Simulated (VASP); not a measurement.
# C (Diamond) with r2SCAN: from relaxation to properties

What structure and properties does r2SCAN give C (Diamond), and how near are they to the measured ones? The steps: relaxing cell and atoms (r2SCAN), single point with fields (r2SCAN), bands along the symmetry lines (r2SCAN), density of states (r2SCAN), vibrations at Γ (r2SCAN), elastic constants (r2SCAN), optical spectrum (r2SCAN), band structure (HSE06) and bands along the symmetry lines (TB-mBJ). The start is a cell from a database of measured crystal structures.

Calculated with VASP 6.6.1; r2SCAN; plane waves and PAW (C), in the first sound run; inputs show where later runs differ.

Experimental background.

“Electron density and thermal motion of diamond at elevated temperatures” (2023, pmc:9813686) reports for C, diamond, by synchrotron powder X-ray diffraction (commercial powder sealed under argon, after heating to 1000 K and fast cooling, 300 K): lattice constant a (cubic a, 300K data set after heating to 1000 K) 3.56718 ± 3e-06 Å [Measured after heating to 1000 K and fast cooling; wavelength calibrated on LaB6, its …].

For C, diamond cubic (homoepitaxial MPCVD diamond grown without added nitrogen gas, 300 K), “A Diamond Temperature Sensor Based on the Energy Level Shift of Nitrogen-Vacancy Color Centers” (2019, pmc:6915693) gives, by confocal micro-Raman, 532 nm: Raman mode (first-order Raman line of diamond (zone-centre optical phonon)) 1332.6 cm⁻¹ [epitaxial CVD layer on HPHT type Ib diamond substrate; measurement temperature not stated …].

“Equation of state of cubic boron nitride at high pressures and temperatures” (2007, arxiv:cond-mat/0702656) quotes from earlier work for C, diamond (literature value): bulk modulus (B0 from Brillouin scattering) 444.8 ± 0.8 GPa [literature value, listed under carbon-12 diamond].

This is a report of a sequence of runs, with most program output left out.

### Step 1. The structure

Before any relaxation, the start is as follows. It takes space group Fd-3m (No. 227, cubic). Conventional cell: a = 3.567 Å, b = 3.567 Å, c = 3.567 Å, α = 90.00°, β = 90.00°, γ = 90.00°. C has 4 C at 1.54 Å nearest.

### Step 2. Relaxing cell and atoms (r2SCAN)

Properties are meant for the cell that this level of theory prefers, so cell and atoms are relaxed first (ISIF = 3) until forces and stress are small; EDIFFG sets the threshold. r2SCAN adds the kinetic-energy density, costs more than a GGA and is run with LASPH.

File INCAR:

```
SYSTEM = C
PREC = Accurate
ENCUT = 520
EDIFF = 1E-06
NELM = 100
ISMEAR = 0
SIGMA = 0.05
LREAL = .FALSE.
ALGO = Normal
METAGGA = R2SCAN
LASPH = .TRUE.
NBANDS = 10
LORBIT = 11
LWAVE = .FALSE.
LCHARG = .FALSE.
KPAR = 2
IBRION = 2
NSW = 60
ISIF = 3
EDIFFG = -0.01
```

File POSCAR:

```
C
1.0
    0.0000000000      1.7833700000      1.7833700000
    1.7833700000      0.0000000000      1.7833700000
    1.7833700000      1.7833700000      0.0000000000
C
2
Direct
    0.0000000000      0.0000000000      0.0000000000
    0.2500000000      0.2500000000      0.2500000000
```

File KPOINTS:

```
Automatic mesh
0
Gamma
9 9 9
0 0 0
```

PAW data sets: C (PBE family, release 64).

Started as:

```
$ mpirun -np 2 vasp_std
```

The job ended after 17 s (2 MPI ranks of Intel Xeon Platinum 8259CL at 2.50GHz (Skylake/Cascade Lake), shared host; peak memory 0.23 GiB; 31 s of CPU time).

The gap is read on the k-mesh alone, so it is an upper bound where the band edges lie off the mesh, and a coarse mesh can show a gap where there is none. The PAW data sets were made with PBE, which is usual practice but a small mismatch for other functionals. The run keeps the 48 symmetry operations of its start, so it cannot find a distortion of lower symmetry.

Relaxation path:

```csv
step,energy less that of the first step (eV),largest force (eV/Å),pressure (GPa),volume (Å³)
1,0.0000,0.0000,-1.28,11.34
2,0.0001,0.0000,1.63,11.27
3,-0.0001,0.0000,0.02,11.31
```

```csv
"conventional cell, symmetrised",before,after,change
a (Å),3.567,3.563,-0.1 %
b (Å),3.567,3.563,-0.1 %
c (Å),3.567,3.563,-0.1 %
volume (Å³/atom),5.67,5.65,-0.3 %
```

Final coordinates:

```xyz
2
Lattice="0.0000 1.7816 1.7816 1.7816 0.0000 1.7816 1.7816 1.7816 0.0000" Properties=species:S:1:pos:R:3 pbc="T T T"
C     0.0000    0.0000    0.0000
C     0.8908    0.8908    0.8908
```

This step gave:

```
electrons                              : 8
bands                                  : 10
irreducible k-points                   : 35
symmetry operations                    : 48
free energy (TOTEN)                    : -19.66 eV
Fermi energy                           : 10.08 eV
pressure                               : 0.02030 GPa
metallic, judged on the points sampled : no
valence top at k                       : 0, 0, 0
conduction bottom at k                 : 0.3333, 0.3333, 0
least direct gap at k                  : 0, 0, 0
SCF cycles over all ionic steps        : 18
gap on the k-mesh                      : 4.349 eV
least direct gap on the k-mesh         : 5.844 eV
```

It ends with forces that vanish by symmetry and a pressure of 0.02 GPa. The volume lies -0.3 % from that of the database's start, part of which can be the thermal and zero-point expansion of its experiment.

### Step 3. Single point with fields (r2SCAN)

A single point on the relaxed cell gives a clean self-consistent state, with density, ELF and potential written out.

Edit INCAR of step 2 so:

```diff
@@ -14,7 +14,5 @@
 LWAVE = .FALSE.
-LCHARG = .FALSE.
-KPAR = 2
-IBRION = 2
-NSW = 60
-ISIF = 3
-EDIFFG = -0.01
+LCHARG = .TRUE.
+ISIF = 2
+LELF = .TRUE.
+LVHAR = .TRUE.
```

File POSCAR:

```
C
1.0
    0.0000000000      1.7815621285      1.7815621285
    1.7815621285      0.0000000000      1.7815621285
    1.7815621285      1.7815621285      0.0000000000
C
2
Direct
    0.0000000000      0.0000000000      0.0000000000
    0.2500000000      0.2500000000      0.2500000000
```

KPOINTS is that of step 2.

Started as:

```
$ mpirun -np 2 vasp_std
```

It took 9.4 s on 2 MPI ranks; peak memory 0.21 GiB; 16 s of CPU time.

Numbers from this step:

* SCF cycles: 10
* pressure: 0.08071 GPa
* gap on the k-mesh: 4.350 eV

Valence electrons inside each PAW sphere by angular momentum. Sphere charges, by row:

```csv
atom,s (e),p (e),d (e),tot (e)
C1,0.846,1.741,0,2.587
C2,0.846,1.741,0,2.587
```

Electrostatic potential energy in the ac plane of a cell with a along [110], b along [-110] and c along [001] of the cube at fractional y = 0.000, with atoms of C within 0.2 Å of it. With pseudopotentials it is smooth inside the atoms' cores, unlike the true potential.

Values in eV, 9 rows by 14 columns, each cell a mean:
```
  0  -2 -11 -23 -18  -5   0   0  -2 -11 -23 -18  -5   0
 -1  -7 -35 -32 -39 -17  -2  -1  -7 -35 -32 -39 -17  -2
-14 -11 -36 -29 -39 -20 -12 -14 -11 -36 -29 -39 -20 -12
-38 -30 -16 -26 -21 -18 -40 -38 -30 -16 -26 -21 -18 -40
-21 -38  -8  -3  -4 -22 -37 -21 -38  -8  -3  -4 -22 -37
-35 -18  -3   0  -1  -9 -30 -35 -18  -3   0  -1  -9 -30
 -5  -2   0   1   0  -1  -4  -5  -2   0   1   0  -1  -4
  0   0   0   0   0   0   0   0   0   0   0   0   0   0
  1   0  -1  -2  -1   0   1   1   0  -1  -2  -1   0   1
```
Columns run along a (5.0 Å; values clipped at the 3rd and 97th percentile), rows up along c (3.6 Å), edges of the conventional cell, whose origin can differ from the input's. Atoms in or near the plane, at fractional coordinates: C at (0.00, 0.50), C at (0.50, 0.50), C at (0.25, 0.75), C at (0.75, 0.75).

Valence density in the ac plane of a cell with a along [110], b along [-110] and c along [001] of the cube at fractional y = 0.000, with atoms of C within 0.2 Å of it. It is the smooth field of the valence electrons, not physical close to the nuclei.

Values in e/Å³, 9 rows by 14 columns, each cell a mean:
```
0.1 0.3 0.7 1.1 0.9 0.4 0.2 0.1 0.3 0.7 1.1 0.9 0.4 0.2
0.3 0.6 1.3 1.5 1.5 0.9 0.4 0.3 0.6 1.3 1.5 1.5 0.9 0.4
1.0 1.2 1.7 1.6 1.7 1.5 1.0 1.0 1.2 1.7 1.6 1.7 1.5 1.0
1.6 1.7 1.4 1.3 1.3 1.6 1.7 1.6 1.7 1.4 1.3 1.3 1.6 1.7
1.5 1.4 0.8 0.5 0.6 1.1 1.6 1.5 1.4 0.8 0.5 0.6 1.1 1.6
1.4 0.9 0.4 0.2 0.2 0.6 1.2 1.4 0.9 0.4 0.2 0.2 0.6 1.2
0.6 0.4 0.2 0.1 0.1 0.3 0.5 0.6 0.4 0.2 0.1 0.1 0.3 0.5
0.2 0.2 0.1 0.1 0.1 0.2 0.2 0.2 0.2 0.1 0.1 0.1 0.2 0.2
0.1 0.2 0.3 0.4 0.3 0.2 0.1 0.1 0.2 0.3 0.4 0.3 0.2 0.1
```
Columns run along a (5.0 Å), rows up along c (3.6 Å), edges of the conventional cell, whose origin can differ from the input's. Atoms in or near the plane, at fractional coordinates: C at (0.00, 0.50), C at (0.50, 0.50), C at (0.25, 0.75), C at (0.75, 0.75).

ELF in the ac plane of a cell with a along [110], b along [-110] and c along [001] of the cube at fractional y = 0.000, with atoms of C within 0.2 Å of it. It is the smooth field of the valence electrons, not physical close to the nuclei.

Values, 9 rows by 14 columns, each cell a mean:
```
0.06 0.22 0.48 0.59 0.54 0.34 0.12 0.06 0.22 0.48 0.59 0.54 0.34 0.12
0.30 0.50 0.49 0.24 0.33 0.53 0.38 0.30 0.50 0.49 0.24 0.33 0.53 0.38
0.65 0.82 0.68 0.26 0.47 0.83 0.74 0.65 0.82 0.68 0.26 0.47 0.83 0.74
0.42 0.79 0.85 0.65 0.77 0.89 0.61 0.42 0.79 0.85 0.65 0.77 0.89 0.61
0.14 0.53 0.63 0.45 0.54 0.63 0.28 0.14 0.53 0.63 0.45 0.54 0.63 0.28
0.51 0.50 0.29 0.11 0.18 0.40 0.50 0.51 0.50 0.29 0.11 0.18 0.40 0.50
0.47 0.30 0.09 0.03 0.05 0.20 0.41 0.47 0.30 0.09 0.03 0.05 0.20 0.41
0.11 0.07 0.05 0.06 0.06 0.06 0.10 0.11 0.07 0.05 0.06 0.06 0.06 0.10
0.03 0.06 0.19 0.32 0.27 0.12 0.04 0.03 0.06 0.19 0.32 0.27 0.12 0.04
```
Columns run along a (5.0 Å), rows up along c (3.6 Å), edges of the conventional cell, whose origin can differ from the input's. Atoms in or near the plane, at fractional coordinates: C at (0.00, 0.50), C at (0.50, 0.50), C at (0.25, 0.75), C at (0.75, 0.75).

In this run the pressure is 0.08 GPa, small enough to go on; single stress components reach 0.08 GPa.

### Step 4. Bands along the symmetry lines (r2SCAN)

The mesh alone shows little of the dispersion and can miss band extrema, so KPOINTS_OPT adds a path through the symmetry points after the self-consistent cycle.

File INCAR:

```
SYSTEM = C
PREC = Accurate
ENCUT = 520
EDIFF = 1E-06
NELM = 100
ISMEAR = 0
SIGMA = 0.05
LREAL = .FALSE.
ALGO = Normal
METAGGA = R2SCAN
LASPH = .TRUE.
NBANDS = 16
LORBIT = 11
LWAVE = .FALSE.
LCHARG = .FALSE.
KPAR = 2
```

POSCAR is that of step 3.

KPOINTS is that of step 3.

File KPOINTS_OPT:

```
Line mode
16
Line-mode
Reciprocal
  0.00000000   0.00000000   0.00000000 GAMMA
  0.50000000   0.00000000   0.50000000 X

  0.50000000   0.00000000   0.50000000 X
  0.50000000   0.25000000   0.75000000 W

  0.50000000   0.25000000   0.75000000 W
  0.37500000   0.37500000   0.75000000 K

  0.37500000   0.37500000   0.75000000 K
  0.00000000   0.00000000   0.00000000 GAMMA

  0.00000000   0.00000000   0.00000000 GAMMA
  0.50000000   0.50000000   0.50000000 L

  0.50000000   0.50000000   0.50000000 L
  0.62500000   0.25000000   0.62500000 U

  0.62500000   0.25000000   0.62500000 U
  0.50000000   0.25000000   0.75000000 W

  0.50000000   0.25000000   0.75000000 W
  0.50000000   0.50000000   0.50000000 L

  0.50000000   0.50000000   0.50000000 L
  0.37500000   0.37500000   0.75000000 K

  0.62500000   0.25000000   0.62500000 U
  0.50000000   0.00000000   0.50000000 X
```

Started as:

```
$ mpirun -np 2 vasp_std
```

It took 37 s on 2 MPI ranks; peak memory 0.25 GiB; 64 s of CPU time.

Numbers from this step:

```
bands                             : 16
Fermi energy                      : 10.05 eV
pressure                          : 0.06217 GPa
least gap on mesh and path        : 4.327 eV
least direct gap on mesh and path : 5.844 eV
conduction bottom at k            : 0.3667, 0, 0.3667
```

Electronic bands along the path, in eV, zero at the valence-band top; v1 is the highest filled band, c1 the lowest empty one:

```csv
point,v3,v2,v1,c1,c2,c3
Γ,0.00,0.00,0.00,5.84,5.84,5.84
0.47 of the way,-4.35,-4.08,-4.08,4.74,11.32,11.73
X,-13.61,-6.68,-6.68,5.00,5.00,17.92
0.47 of the way,-13.31,-7.61,-7.61,6.98,6.98,16.73
W,-12.83,-8.74,-8.74,11.27,11.27,12.95
0.47 of the way,-12.46,-9.47,-7.10,8.10,11.45,14.11
K,-12.51,-9.77,-5.69,5.97,11.34,15.25
0.47 of the way,-7.46,-6.36,-2.12,8.93,9.00,11.10
Γ,0.00,0.00,0.00,5.84,5.84,5.84
0.47 of the way,-6.42,-1.72,-1.72,8.04,8.04,8.39
L,-14.08,-2.99,-2.99,8.89,8.89,9.17
0.47 of the way,-13.39,-5.91,-4.06,7.66,11.16,11.99
U,-12.51,-9.77,-5.69,5.97,11.34,15.25
0.53 of the way,-12.46,-9.47,-7.10,8.10,11.45,14.11
W,-12.83,-8.74,-8.74,11.27,11.27,12.95
0.53 of the way,-13.17,-6.38,-4.73,8.72,9.79,13.39
L,-14.08,-2.99,-2.99,8.89,8.89,9.17
0.47 of the way,-13.39,-5.91,-4.06,7.66,11.16,11.99
K,-12.51,-9.77,-5.69,5.97,11.34,15.25
jump to U,-12.51,-9.77,-5.69,5.97,11.34,15.25
0.47 of the way,-13.30,-8.13,-6.39,5.29,7.26,17.06
X,-13.61,-6.68,-6.68,5.00,5.00,17.92
```

The path lowers the gap by 0.02 eV against the mesh alone, so a band edge lies off the mesh.

The path shows an indirect gap of 4.33 eV (valence top at Γ, conduction bottom between Γ and X). The least direct gap is 5.84 eV.

### Step 5. Density of states (r2SCAN)

A density of states needs more k-points than a total energy, and tetrahedra (ISMEAR = -5) or a smearing that fits the mesh; LORBIT projects the states on the PAW spheres. The mesh is finer than in the run before.

Edit INCAR of step 4 so:

```diff
@@ -5,3 +5,3 @@
 NELM = 100
-ISMEAR = 0
+ISMEAR = -5
 SIGMA = 0.05
@@ -16 +16,2 @@
 KPAR = 2
+NEDOS = 2001
```

POSCAR is that of step 4.

File KPOINTS:

```
Automatic mesh
0
Gamma
14 14 14
0 0 0
```

Started as:

```
$ mpirun -np 2 vasp_std
```

Elapsed: 34 s, on 2 MPI ranks; peak memory 0.24 GiB.

Numbers from this step:

- irreducible k-points: 104
- Fermi energy: 9.780 eV
- pressure: 0.06858 GPa
- conduction bottom at k: 0.3571, 0.3571, 0
- gap on the k-mesh: 4.327 eV

The density of states has structure finer than the step of the table below, so its rows give means over 0.5 eV, whole bins alone (the curve runs from -12.0 to 12.2 eV). Peaks (eV: height): total -6.54: 0.775, 8.57: 1.21, 9.35: 0.990, 10.39: 0.987; C p -6.54: 0.456, 8.57: 0.494, 9.35: 0.413, 10.39: 0.410; C s 8.66: 0.111, 9.52: 0.146, 10.30: 0.124.

States under -12.0 eV and over 12.2 eV are left out. Table of density of states by energy, zero at the valence-band top; means over each step; values in states/eV/cell:

```csv
energy (eV),total,C p,C s
-11.5,0.381,0.126,0.117
-11.0,0.316,0.109,0.0948
-10.5,0.259,0.0931,0.0748
-10.0,0.237,0.0888,0.0649
-9.5,0.335,0.150,0.0564
-9.0,0.524,0.253,0.0629
-8.5,0.491,0.242,0.0597
-8.0,0.507,0.260,0.0552
-7.5,0.552,0.294,0.0529
-7.0,0.635,0.358,0.0470
-6.5,0.747,0.439,0.0423
-6.0,0.745,0.448,0.0386
-5.5,0.702,0.432,0.0324
-5.0,0.689,0.434,0.0276
-4.5,0.669,0.431,0.0234
-4.0,0.645,0.426,0.0184
-3.5,0.622,0.421,0.0138
-3.0,0.522,0.359,0.0110
-2.5,0.354,0.245,0.00797
-2.0,0.260,0.182,0.00548
-1.5,0.194,0.138,0.00374
-1.0,0.137,0.0988,0.00213
-0.5,0.0770,0.0563,8.2e-4
0.0,0.00637,0.00465,2.9e-5
0.5,0,0,0
1.0,0,0,0
1.5,0,0,0
2.0,0,0,0
2.5,0,0,0
3.0,0,0,0
3.5,0,0,0
4.0,0,0,0
4.5,0.0348,0.00789,0.00690
5.0,0.162,0.0395,0.0300
5.5,0.273,0.0748,0.0452
6.0,0.408,0.132,0.0561
6.5,0.471,0.161,0.0597
7.0,0.538,0.192,0.0635
7.5,0.628,0.233,0.0690
8.0,0.778,0.301,0.0780
8.5,1.09,0.440,0.101
9.0,0.737,0.305,0.0857
9.5,0.886,0.365,0.129
10.0,0.793,0.332,0.106
10.5,0.928,0.386,0.119
11.0,0.736,0.315,0.0965
11.5,0.502,0.231,0.0632
```

The gap on this mesh is 4.33 eV. In the top eV of the valence band the largest shares in the PAW spheres are C p 73 %; in the lowest eV of the conduction band, C p 24 % and C s 19 %. The rest lies in smaller channels or between the spheres.

### Step 6. Vibrations at Γ (r2SCAN)

Zone-centre modes test whether the atoms sit at a minimum within this cell. IBRION = 6 takes the force constants from differences of forces between displaced cells, so the forces must be tight.

File INCAR:

```
SYSTEM = C
PREC = Accurate
ENCUT = 520
EDIFF = 1E-08
NELM = 100
ISMEAR = 0
SIGMA = 0.05
LREAL = .FALSE.
ALGO = Normal
METAGGA = R2SCAN
LASPH = .TRUE.
NBANDS = 10
LORBIT = 11
LWAVE = .FALSE.
LCHARG = .FALSE.
KPAR = 2
IBRION = 6
NFREE = 2
POTIM = 0.015
ISIF = 2
NSW = 1
```

POSCAR is that of step 5.

File KPOINTS:

```
Automatic mesh
0
Gamma
9 9 9
0 0 0
```

Started as:

```
$ mpirun -np 2 vasp_std
```

The job ended after 47 s (2 MPI ranks; peak memory 0.26 GiB).

The last energy, forces, stress and levels in OUTCAR belong to the last displaced cell, not to the cell of POSCAR.

Numbers from this step:

* bands: 10
* irreducible k-points: 35
* pressure of the cell: 0.03409 GPa
* largest force of the cell: 0 eV/Å

Transverse limit, no LO-TO splitting. Modes at Γ:

```csv
mode,frequency (cm⁻¹),symmetry
1,0.0,acoustic
2,0.0,acoustic
3,0.0,acoustic
4,1323.3,T2g
5,1323.3,T2g
6,1323.3,T2g
```

Displacements in mode 6 (1323.3 cm⁻¹), the largest set to 1:
```
C1   0.00 -1.00  0.00
C2   0.00  1.00  0.00
```

The three acoustic modes come out at zero, and all others are real. By the characters of their eigenvectors the optical modes sort into (cm⁻¹) Raman active: T2g 1323. With a centre of inversion no mode is active in both.

### Step 7. Elastic constants (r2SCAN)

IBRION = 6 with ISIF = 3 strains the cell both ways at fixed fractional positions, and adds the ions' share afterwards from the force constants. Stress converges slowly with the basis, so the cutoff is raised.

Edit INCAR of step 6 so:

```diff
@@ -2,4 +2,4 @@
 PREC = Accurate
-ENCUT = 520
-EDIFF = 1E-08
+ENCUT = 560
+EDIFF = 1E-07
 NELM = 100
@@ -19,3 +19,3 @@
 POTIM = 0.015
-ISIF = 2
+ISIF = 3
 NSW = 1
```

POSCAR is that of step 6.

KPOINTS is that of step 6.

Started as:

```
$ mpirun -np 2 vasp_std
```

Wall time 5 min (2 MPI ranks); peak memory 0.32 GiB; 8.9 min of CPU time.

This step gave:

```
pressure of the cell  : -0.3944 GPa
mechanically stable   : yes
bulk modulus (Voigt)  : 446.5 GPa
shear modulus (Voigt) : 548.1 GPa
bulk modulus (Hill)   : 446.5 GPa
shear modulus (Hill)  : 546.1 GPa
Young's modulus       : 1164 GPa
Poisson's ratio       : 0.06560
```

Elastic constants with relaxed ions, Voigt order xx yy zz yz xz xy (GPa):

```
1103  118  118    0    0    0
 118 1103  118    0    0    0
 118  118 1103    0    0    0
   0    0    0  585    0    0
   0    0    0    0  585    0
   0    0    0    0    0  585
```

Elastic constants with clamped ions, Voigt order xx yy zz yz xz xy (GPa):

```
1103  118  118    0    0    0
 118 1103  118    0    0    0
 118  118 1103    0    0    0
   0    0    0  587    0    0
   0    0    0    0  587    0
   0    0    0    0    0  587
```

B/G is 0.82, which by Pugh's rule of thumb (1.75, made for nearly isotropic solids) points to a brittle solid. The Zener ratio 2C44/(C11 - C12) is 1.19, where 1 means isotropic. With the density of 3.53 g/cm³ the Hill moduli give sound speeds of 18.25 km/s (longitudinal) and 12.44 km/s (transverse), and from their mean a Debye temperature of 2266 K.

[end of part 1 of 2]

[Lines on the potential files, build, host, timing and source positions are cut from VASP's logs without a mark.]

[Logs are printed without paths, hosts, clocks, repeated set-up lines and the standing remarks that a program may print on its own settings, such as how far it seeks lower states.]

[Hosts, paths, dates, database ids (printed as entryN), source tags and the programs' standing remarks are cut or masked in the printed files.]

[A measured line is paired with the nearest computed mode of its activity, which favours agreement.]

[In band tables of VASP the shares of atoms and orbitals are scaled to a sum of 1 inside the atoms' spheres.]
